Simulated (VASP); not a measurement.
# Li (Fm-3m) in VASP: settings compared

The runs below take Li through single point, with PBE, LDA.

Program: VASP 6.6.1. These are calculated values, not measurements. Logs are shortened: lines on timing, memory, paths and dates and some standing lists are left out, and cuts for length are marked.

### Step 1. The structure

The structure is cubic, space group Fm-3m (No. 225). Conventional cell: a = 4.404 Å, b = 4.404 Å, c = 4.404 Å, α = 90.00°, β = 90.00°, γ = 90.00°. Li (site symmetry m-3m) is surrounded by 12 Li at 3.11 Å.

This isn't the form of Li at room conditions, which is bcc.

### Step 2. Single point, PBE (volume scaled by 1.025)

Contents of INCAR:

```
SYSTEM = Li
  PREC = Accurate
  ENCUT = 520
  EDIFF = 1E-6
  ISMEAR = -1
  SIGMA = 0.05
  LREAL = .FALSE.
  LASPH = .TRUE.
  NELM = 80
  ALGO = Normal
  ISIF = 2
  LWAVE = .FALSE.
  LCHARG = .TRUE.
  GGA = PE
  LELF = .TRUE.
  LVHAR = .TRUE.
  NBANDS = 8
```

Contents of KPOINTS:

```
regular mesh
0
G
  16 16 16
  0 0 0
```

Contents of POSCAR:

```
Li
1.0
    0.0000000000      2.2201991724      2.2201991724
    2.2201991724      0.0000000000      2.2201991724
    2.2201991724      2.2201991724      0.0000000000
Li
1
Direct
    0.0000000000      0.0000000000      0.0000000000
```

Potentials or basis: VASP PAW PBE potentials, release 64 (Li_sv).

On the command line:

```console
> cat potpaw_PBE.64/Li_sv/POTCAR > POTCAR
> mpirun -np 1 vasp_std > vasp.out
```

OUTCAR:

```text
SYSTEM = Li
   PREC = Accurate
   ENCUT = 520
   EDIFF = 1E-6
   ISMEAR = -1
   LREAL = .FALSE.
   LASPH = .TRUE.
   NELM = 80
   ISIF = 2
   GGA = PE

 ion  position               nearest neighbor table
   1  0.000  0.000  0.000-

  LATTYP: Found a face centered cubic cell.
 ALAT       =     4.4403983448

  Lattice vectors:

 A1 = (   0.0000000000,   2.2201991724,   2.2201991724)
 A2 = (   2.2201991724,   0.0000000000,   2.2201991724)
 A3 = (   2.2201991724,   2.2201991724,   0.0000000000)

Analysis of symmetry for initial positions (statically):
=====================================================================
 Subroutine PRICEL returns:
 Original cell was already a primitive cell.

 Routine SETGRP: Setting up the symmetry group for a
 face centered cubic supercell.

 Subroutine GETGRP returns: Found 48 space group operations
 (whereof 48 operations were pure point group operations)
 out of a pool of 48 trial point group operations.

The static configuration has the point symmetry O_h .

Analysis of symmetry for dynamics (positions and initial velocities):
=====================================================================
 Subroutine PRICEL returns:
 Original cell was already a primitive cell.

 Routine SETGRP: Setting up the symmetry group for a
 face centered cubic supercell.

 Subroutine GETGRP returns: Found 48 space group operations
 (whereof 48 operations were pure point group operations)
 out of a pool of 48 trial point group operations.

The dynamic configuration has the point symmetry O_h .

 Subroutine INISYM returns: Found 48 space group operations
 (whereof 48 operations are pure point group operations),
 and found     1 'primitive' translations

----------------------------------------------------------------------------------------

                                     Primitive cell

  volume of cell :      21.8880

  direct lattice vectors                    reciprocal lattice vectors
     0.000000000  2.220199172  2.220199172    -0.225205020  0.225205020  0.225205020
     2.220199172  0.000000000  2.220199172     0.225205020 -0.225205020  0.225205020
     2.220199172  2.220199172  0.000000000     0.225205020  0.225205020 -0.225205020

  length of vectors
     3.139835781  3.139835781  3.139835781     0.390066538  0.390066538  0.390066538

  position of ions in fractional coordinates (direct lattice)
     0.000000000  0.000000000  0.000000000

  ion indices of the primitive-cell ions
   primitive index   ion index
                 1           1

----------------------------------------------------------------------------------------

 KPOINTS: regular mesh

Automatic generation of k-mesh.
 Grid dimensions read from file:
 generate k-points for:   16   16   16

 Generating k-lattice:

  Cartesian coordinates                     Fractional coordinates (reciprocal lattice)
    -0.014075314  0.014075314  0.014075314     0.062500000  0.000000000  0.000000000
     0.014075314 -0.014075314  0.014075314     0.000000000  0.062500000  0.000000000
     0.014075314  0.014075314 -0.014075314     0.000000000  0.000000000  0.062500000

  Length of vectors
     0.024379159  0.024379159  0.024379159

  Shift w.r.t. Gamma in fractional coordinates (k-lattice)
     0.000000000  0.000000000  0.000000000

 Subroutine IBZKPT returns following result:
 ===========================================

 Found    145 irreducible k-points:

 Following reciprocal coordinates:
            Coordinates               Weight
  0.000000  0.000000  0.000000      1.000000
  0.062500  0.000000  0.000000      8.000000
  0.125000  0.000000  0.000000      8.000000
  0.187500  0.000000  0.000000      8.000000
  0.250000  0.000000  0.000000      8.000000
  0.312500  0.000000  0.000000      8.000000
[... 16 lines left out ...]
 -0.125000  0.062500  0.000000     24.000000
 -0.062500  0.062500  0.000000     12.000000
 [... further k-points ...]
   k-points           NKPTS =    145   k-points in BZ     NKDIM =    145   number of bands    NBANDS=      8
   number of dos      NEDOS =    301   number of ions     NIONS =      1
   total plane-waves  NPLWV =  13824
   dimension x,y,z NGX =    24 NGY =   24 NGZ =   24
   dimension x,y,z NGXF=    48 NGYF=   48 NGZF=   48
   ions per type =               1
   NGX,Y,Z   is equivalent  to a cutoff of  12.71, 12.71, 12.71 a.u.
   NGXF,Y,Z  is equivalent  to a cutoff of  25.41, 25.41, 25.41 a.u.
 SYSTEM =  Li
   PREC   = accura    normal or accurate (medium, high low for compatibility)
   ISTART =      0    job   : 0-new  1-cont  2-samecut
   ICHARG =      2    charge: 1-file 2-atom 10-const
   ISPIN  =      1    spin polarized calculation?
   LNONCOLLINEAR =      F non collinear calculations
   LSORBIT =      F    spin-orbit coupling
   LASPH  =      T    aspherical Exc in radial PAW
   ENCUT  =  520.0 eV  38.22 Ry    6.18 a.u.   5.84  5.84  5.84*2*pi/ulx,y,z
   NELM   =     80;   NELMIN=  2; NELMDL= -5     # of ELM steps
   EDIFF  = 0.1E-05   stopping-criterion for ELM
   LREAL  =      F    real-space projection
   EDIFFG = 0.1E-04   stopping-criterion for IOM
   NSW    =      0    number of steps for IOM
   IBRION =     -1    ionic relax: 0-MD 1-quasi-New 2-CG
   NFREE  =      0    steps in history (QN), initial steepest desc. (CG)
   ISIF   =      2    stress and relaxation
   ISYM   =      2    0-nonsym 1-usesym 2-fastsym
   POTIM  = 0.5000    time-step for ionic-motion
   TEBEG  =    0.0;   TEEND  =   0.0 temperature during run
   PSTRESS=    0.0 pullay stress
   NELECT =       3.0000    total number of electrons
   NUPDOWN=      -1.0000    fix difference up-down
   EMIN   =  10.00;   EMAX   =-10.00  energy-range for DOS
   EFERMI =   0.00;   METHOD = LEGACY
   ISMEAR =    -1;   SIGMA  =   0.05  broadening in eV -4-tet -1-fermi 0-gaus
   EFERMI_NEDOS =   21; number of points for ismear=-14 and -15
   IALGO  =     38    algorithm
   IMIX   =      4    mixing-type and parameters
     AMIX     =   0.40;   BMIX     =  1.00
     AMIX_MAG =   1.60;   BMIX_MAG =  1.00
  volume/ion in A,a.u.               =      21.89       147.71
  Fermi-wavevector in a.u.,A,eV,Ry     =   0.844073  1.595067  9.693595  0.712459
  Thomas-Fermi vector in A             =   1.959043
   LORBIT       =      0    0 simple, 1 ext, 2 COOP (PROOUT), +10 PAW based schemes
   GGA     = PE    functional components
   LHFCALC =     F    Hartree Fock is set to
   AEXX    =    0.0000 exact exchange contribution
   IVDW    =     0    specifies the selected vdW correction
   LEPSILON=     F    determine dielectric tensor
   LRPA    =     F    only Hartree local field effects (RPA)
 non-spin polarized calculation
  energy-cutoff  :      520.00
  volume of cell :       21.89
 maximum number of plane-waves:       609
   NGX = 11   NGY = 11   NGZ = 11

 number of electron       3.0000010 magnetization

 Free energy of the ion-electron system (eV)
  ---------------------------------------------------
  ext. energy  EPLUGINS =         0.00000000
  ---------------------------------------------------
  free energy    TOTEN  =        -1.90490360 eV

  energy without entropy =       -1.90126208  energy(sigma->0) =       -1.90308284

 E-fermi :   0.4008     XC(G=0):  -6.8599

 val. band max:        0.3216779041   @ k =  -0.4375   0.0625   0.0000
 cond. band min:       0.4092608734   @ k =   0.4375   0.3125   0.0000
 fundamental gap:      0.0875829693
 Fermi energy:         0.4007679209

 k-point     1 :       0.0000    0.0000    0.0000
  band No.  band energies     occupation
      1     -46.2416      2.00000
      2      -3.0416      2.00000
      3      14.0064      0.00000
      4      14.0065      0.00000
      5      14.0065      0.00000
      6      17.7774      0.00000
      7      17.7774      0.00000
      8      17.7774      0.00000

 k-point     2 :       0.0625    0.0000    0.0000
  band No.  band energies     occupation
      1     -46.2410      2.00000
      2      -2.9734      2.00000
      3      13.2792      0.00000
      4      13.8560      0.00000
      5      13.8561      0.00000
      6      17.1269      0.00000
      7      18.0446      0.00000
      8      18.0446      0.00000

 k-point     3 :       0.1250    0.0000    0.0000
  band No.  band energies     occupation
      1     -46.2395      2.00000
      2      -2.7697      2.00000
      3      11.6344      0.00000
      4      13.5156      0.00000
      5      13.5157      0.00000
      6      17.0094      0.00000
      7      18.6419      0.00000
      8      18.6420      0.00000

 k-point     4 :       0.1875    0.0000    0.0000
  band No.  band energies     occupation
      1     -46.2374      2.00000
      2      -2.4308      2.00000
      3       9.7785      0.00000
      4      13.1475      0.00000
      5      13.1476      0.00000
      6      17.2256      0.00000
      7      18.8534      0.00000
      8      18.8535      0.00000

 k-point     5 :       0.2500    0.0000    0.0000
  band No.  band energies     occupation
      1     -46.2348      2.00000
      2      -1.9582      2.00000
      3       7.9720      0.00000
      4      12.8365      0.00000
      5      12.8365      0.00000
      6      17.4528      0.00000
      7      18.2066      0.00000
      8      18.2067      0.00000

 k-point     6 :       0.3125    0.0000    0.0000
  band No.  band energies     occupation
      1     -46.2324      2.00000
      2      -1.3600      2.00000
      3       6.3015      0.00000
      4      12.6112      0.00000
      5      12.6112      0.00000
      6      17.3771      0.00000
      7      17.4128      0.00000
      8      17.4129      0.00000

 k-point     7 :       0.3750    0.0000    0.0000
  band No.  band energies     occupation
      1     -46.2303      2.00000
      2      -0.6597      2.00000
      3       4.8223      0.00000
      4      12.4715      0.00000
      5      12.4715      0.00000
      6      16.7683      0.00000
      7      16.7684      0.00000
      8      17.1011      0.00000

 k-point     8 :       0.4375    0.0000    0.0000
  band No.  band energies     occupation
      1     -46.2288      2.00000
      2       0.0530      1.99809
      3       3.6379      0.00000
      4      12.4015      0.00000
      5      12.4015      0.00000
      6      16.3549      0.00000
      7      16.3550      0.00000
      8      16.8795      0.00000

 k-point     9 :       0.5000    0.0000    0.0000
  band No.  band energies     occupation
      1     -46.2282      2.00000
      2       0.4325      0.69334
      3       3.1010      0.00000
      4      12.3813      0.00000
      5      12.3813      0.00000
      6      16.2125      0.00000
      7      16.2126      0.00000
      8      16.7998      0.00000

 k-point    10 :       0.0625    0.0625    0.0000
  band No.  band energies     occupation
      1     -46.2408      2.00000
      2      -2.9508      2.00000
      3      13.4020      0.00000
      4      13.4021      0.00000
      5      13.9943      0.00000
      6      16.3613      0.00000
      7      18.5494      0.00000
      8      18.5494      0.00000
[... 78 lines left out ...]
 k-point    18 :      -0.4375    0.0625    0.0000
  band No.  band energies     occupation
      1     -46.2283      2.00000
      2       0.3217      1.65892
      3       3.3854      0.00000
      4      11.7842      0.00000
      5      12.2652      0.00000
      6      15.2559      0.00000
      7      16.5485      0.00000
      8      18.5729      0.00000

 k-point    19 :      -0.3750    0.0625    0.0000
  band No.  band energies     occupation
      1     -46.2294      2.00000
      2      -0.3470      2.00000
      3       4.4197      0.00000
      4      11.6364      0.00000
      5      12.5887      0.00000
      6      15.6784      0.00000
      7      16.5973      0.00000
      8      18.7930      0.00000

 k-point    20 :      -0.3125    0.0625    0.0000
  band No.  band energies     occupation
      1     -46.2313      2.00000
      2      -1.0715      2.00000
      3       5.8180      0.00000
      4      11.6143      0.00000
      5      12.9458      0.00000
      6      16.2557      0.00000
      7      16.9226      0.00000
      8      18.8357      0.00000

 k-point    21 :      -0.2500    0.0625    0.0000
  band No.  band energies     occupation
      1     -46.2337      2.00000
      2      -1.7100      2.00000
      3       7.4263      0.00000
      4      11.7263      0.00000
      5      13.3138      0.00000
      6      16.9044      0.00000
      7      17.5102      0.00000
      8      18.4477      0.00000

 k-point    22 :      -0.1875    0.0625    0.0000
  band No.  band energies     occupation
      1     -46.2362      2.00000
      2      -2.2267      2.00000
      3       9.1826      0.00000
      4      11.9725      0.00000
      5      13.6716      0.00000
      6      17.1864      0.00000
      7      18.2329      0.00000
      8      18.5115      0.00000

 k-point    23 :      -0.1250    0.0625    0.0000
  band No.  band energies     occupation
      1     -46.2385      2.00000
      2      -2.6110      2.00000
      3      11.0128      0.00000
      4      12.3453      0.00000
      5      13.9663      0.00000
      6      16.9372      0.00000
      7      18.3961      0.00000
      8      19.3021      0.00000

 k-point    24 :      -0.0625    0.0625    0.0000
  band No.  band energies     occupation
      1     -46.2401      2.00000
      2      -2.8602      2.00000
      3      12.6720      0.00000
      4      12.8775      0.00000
      5      14.0701      0.00000
      6      16.8146      0.00000
      7      18.0151      0.00000
      8      19.0861      0.00000

 [... further k-points ...]

------------------------ aborting loop because EDIFF is reached ----------------------------------------

  FORCE on cell =-STRESS in cart. coord.  units (eV):
  Direction    XX          YY          ZZ          XY          YZ          ZX
  --------------------------------------------------------------------------------------
  -------------------------------------------------------------------------------------
  Total       -0.1406409     -0.1406409     -0.1406409      0.0000000     -0.0000000      0.0000000
  in kB      -10.2947608    -10.2947608    -10.2947608      0.0000000     -0.0000000      0.0000000
  external PRESSURE =     -10.2947608 kB  Pullay stress =       0.0000000 kB

 VOLUME and BASIS-vectors are now :
 -----------------------------------------------------------------------------
  energy-cutoff  :      520.00
  volume of cell :       21.89
      direct lattice vectors                 reciprocal lattice vectors
     0.000000000  2.220199172  2.220199172    -0.225205020  0.225205020  0.225205020
     2.220199172  0.000000000  2.220199172     0.225205020 -0.225205020  0.225205020
     2.220199172  2.220199172  0.000000000     0.225205020  0.225205020 -0.225205020

 POSITION                                       TOTAL-FORCE (eV/Angst)
 -----------------------------------------------------------------------------------
      0.00000      0.00000      0.00000         0.000000      0.000000     -0.000000
 -----------------------------------------------------------------------------------
    total drift:                               -0.000000      0.000000     -0.000000

  FREE ENERGIE OF THE ION-ELECTRON SYSTEM (eV)
  ---------------------------------------------------
  free  energy   TOTEN  =        -1.9049036003 eV

  energy  without entropy=       -1.9012620784  energy(sigma->0) =       -1.90308284
```

Wall time 4.9 s (1 thread of Intel Xeon 6975P-C (Granite Rapids), shared host); peak memory 0.13 GiB.

What came out:

* Free energy: -1.9049 eV
* Band gap on the k mesh: none (metal or under the smearing width)

Caveat: the cutoff is under 1.25 times the usual one of these potentials, so pressure, stress and relaxed cells hold a basis-set (Pulay) error.

### Step 3. Single point, PBE (volume scaled by 1.05)

Contents of INCAR:

```
SYSTEM = Li
ALGO = Normal
EDIFF = 1E-7
ENCUT = 520
GGA = PE
ISIF = 2
ISMEAR = -1
LASPH = .True.
LCHARG = .False.
LREAL = .False.
LWAVE = .False.
NBANDS = 8
NELM = 100
PREC = Accurate
SIGMA = 0.05
```

Contents of KPOINTS:

```
k-points
0
Gamma
  16 16 16
  0 0 0
```

Contents of POSCAR:

```
Li
1.0
    0.0000000000      2.2381047777      2.2381047777
    2.2381047777      0.0000000000      2.2381047777
    2.2381047777      2.2381047777      0.0000000000
Li
1
Direct
    0.0000000000      0.0000000000      0.0000000000
```

Potentials or basis: VASP PAW PBE potentials, release 64 (Li_sv).

On the command line:

```console
> cat potpaw_PBE.64/Li_sv/POTCAR > POTCAR
> mpirun -np 1 vasp_std > vasp.out
```

Wall time 5.7 s (1 thread of Intel Xeon 6975P-C (Granite Rapids), shared host); peak memory 0.14 GiB.

Results (log left out):

- Free energy: -1.9014 eV
- Band gap on the k mesh: none (metal or under the smearing width)

Levels at points of the mesh, in eV from the Fermi level:
```csv
k point,band 1,band 2,band 3,band 4,band 5,band 6,band 7
"(0.00, 0.00, 0.00)",-46.69,-3.41,13.37,13.37,13.37,17.11,17.11
"(0.50, 0.00, 0.00)",-46.68,0.04,2.63,11.78,11.78,15.57,15.57
"(0.50, 0.50, 0.00)",-46.67,1.47,4.37,7.90,7.90,10.01,14.09
```

Caveat: the cutoff is under 1.25 times the usual one of these potentials, so pressure, stress and relaxed cells hold a basis-set (Pulay) error.

### Step 4. Single point, LDA

Contents of INCAR:

```
PREC     = Accurate       # precision mode
ENCUT    = 520            # plane-wave cutoff, eV
EDIFF    = 1E-6           # SCF threshold, eV
ISMEAR   = -1             # smearing method
SIGMA    = 0.05           # smearing width, eV
LREAL    = False          # projectors in reciprocal space
LASPH    = True           # aspherical terms in the spheres
NELM     = 80             # most SCF steps
ALGO     = Normal         # electronic algorithm
ISIF     = 2              # what is computed and relaxed
LWAVE    = False          # write WAVECAR
LCHARG   = False          # write CHGCAR
GGA      = CA             # functional
NBANDS   = 8              # bands
```

Contents of KPOINTS:

```
Automatic mesh
0
Gamma
  16 16 16
```

Contents of POSCAR:

```
Li
1.0
    0.0000000000      2.2020000000      2.2020000000
    2.2020000000      0.0000000000      2.2020000000
    2.2020000000      2.2020000000      0.0000000000
Li
1
Direct
    0.0000000000      0.0000000000      0.0000000000
```

Potentials or basis: VASP PAW LDA potentials, release 64 (Li_sv).

On the command line:

```console
> cat potpaw_LDA.64/Li_sv/POTCAR > POTCAR
> mpirun -np 1 vasp_std > vasp.out
```

It took 10 s on 1 thread of Intel Xeon 6975P-C, shared host; peak memory 0.13 GiB.

Results (log left out):

- Free energy: -2.0385 eV
- Band gap on the k mesh: none (metal or under the smearing width)

Levels at points of the mesh, in eV from the Fermi level:
```csv
k point,band 1,band 2,band 3,band 4,band 5,band 6,band 7
"(0.00, 0.00, 0.00)",-45.71,-3.42,13.61,13.61,13.61,17.66,17.66
"(0.50, 0.00, 0.00)",-45.69,0.01,2.81,11.98,11.98,16.08,16.08
"(0.50, 0.50, 0.00)",-45.69,1.47,4.59,8.04,8.04,10.36,14.66
```

Caveat: the cutoff is under 1.25 times the usual one of these potentials, so pressure, stress and relaxed cells hold a basis-set (Pulay) error.

### Step 5. The runs side by side

| level | potentials or basis | cell | gap on the mesh (eV) |
| --- | --- | --- | --- |
| PBE | VASP PAW PBE potentials, release 64 (Li_sv) | volume scaled by 1.025 | none |
| PBE | VASP PAW PBE potentials, release 64 (Li_sv) | volume scaled by 1.05 | none |
| LDA | VASP PAW LDA potentials, release 64 (Li_sv) | as given | none |

Alike in all rows: task single point; no spin polarisation; k mesh 16 × 16 × 16; cutoff (eV) 520; smearing fermi-dirac 0.05 eV.

Caveats: the cutoff is under 1.25 times the usual one of these potentials, so pressure, stress and relaxed cells hold a basis-set (Pulay) error.

Total energies depend on the potentials used, so only differences within one code and one set of settings carry meaning.
